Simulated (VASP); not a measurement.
BW, 4 atoms in the cell. It takes space group Cmcm (No. 63, orthorhombic). Conventional cell: a = 3.162 Å, b = 8.482 Å, c = 3.095 Å, α = 90.00°, β = 90.00°, γ = 90.00°. W (site symmetry m2m) is surrounded by 7 B at 2.32 to 2.50 Å. Around B (site symmetry m2m) lie 2 B at 1.86 Å. The cell comes from a database or a generator and needn't be the stable form of this composition.

| Property | Result |
| --- | --- |
| Program | VASP 6.6.1 |
| Task | single point |
| Functional | PBE |
| Potentials or basis | VASP PAW PBE potentials, release 64 (W_sv, B) |
| Cutoff | 520 eV |
| k mesh | 9 × 9 × 9 |
| Occupations | fermi-dirac, width 0.05 eV |
| Spin | no spin polarisation |
| Further INCAR settings | ALGO = Normal; EDIFF = 1e-07; NBANDS = 25 |

Potentials or basis: VASP PAW PBE potentials, release 64 (W_sv, B).

The run is started by

```sh
$ cat potpaw_PBE.64/W_sv/POTCAR potpaw_PBE.64/B/POTCAR > POTCAR
$ mpirun -np 1 vasp_std > vasp.out
```

Hardware: 1 thread of Intel(R) Xeon(R) Platinum 8488C (Sapphire Rapids) (shared host).

Q: Estimate the wall time of this run.

A: Wall time 120 s on 1 thread of Intel(R) Xeon(R) Platinum 8488C (Sapphire Rapids), on a shared host, peak memory 0.25 GiB. Counts: scf iterations 14, k points 125.
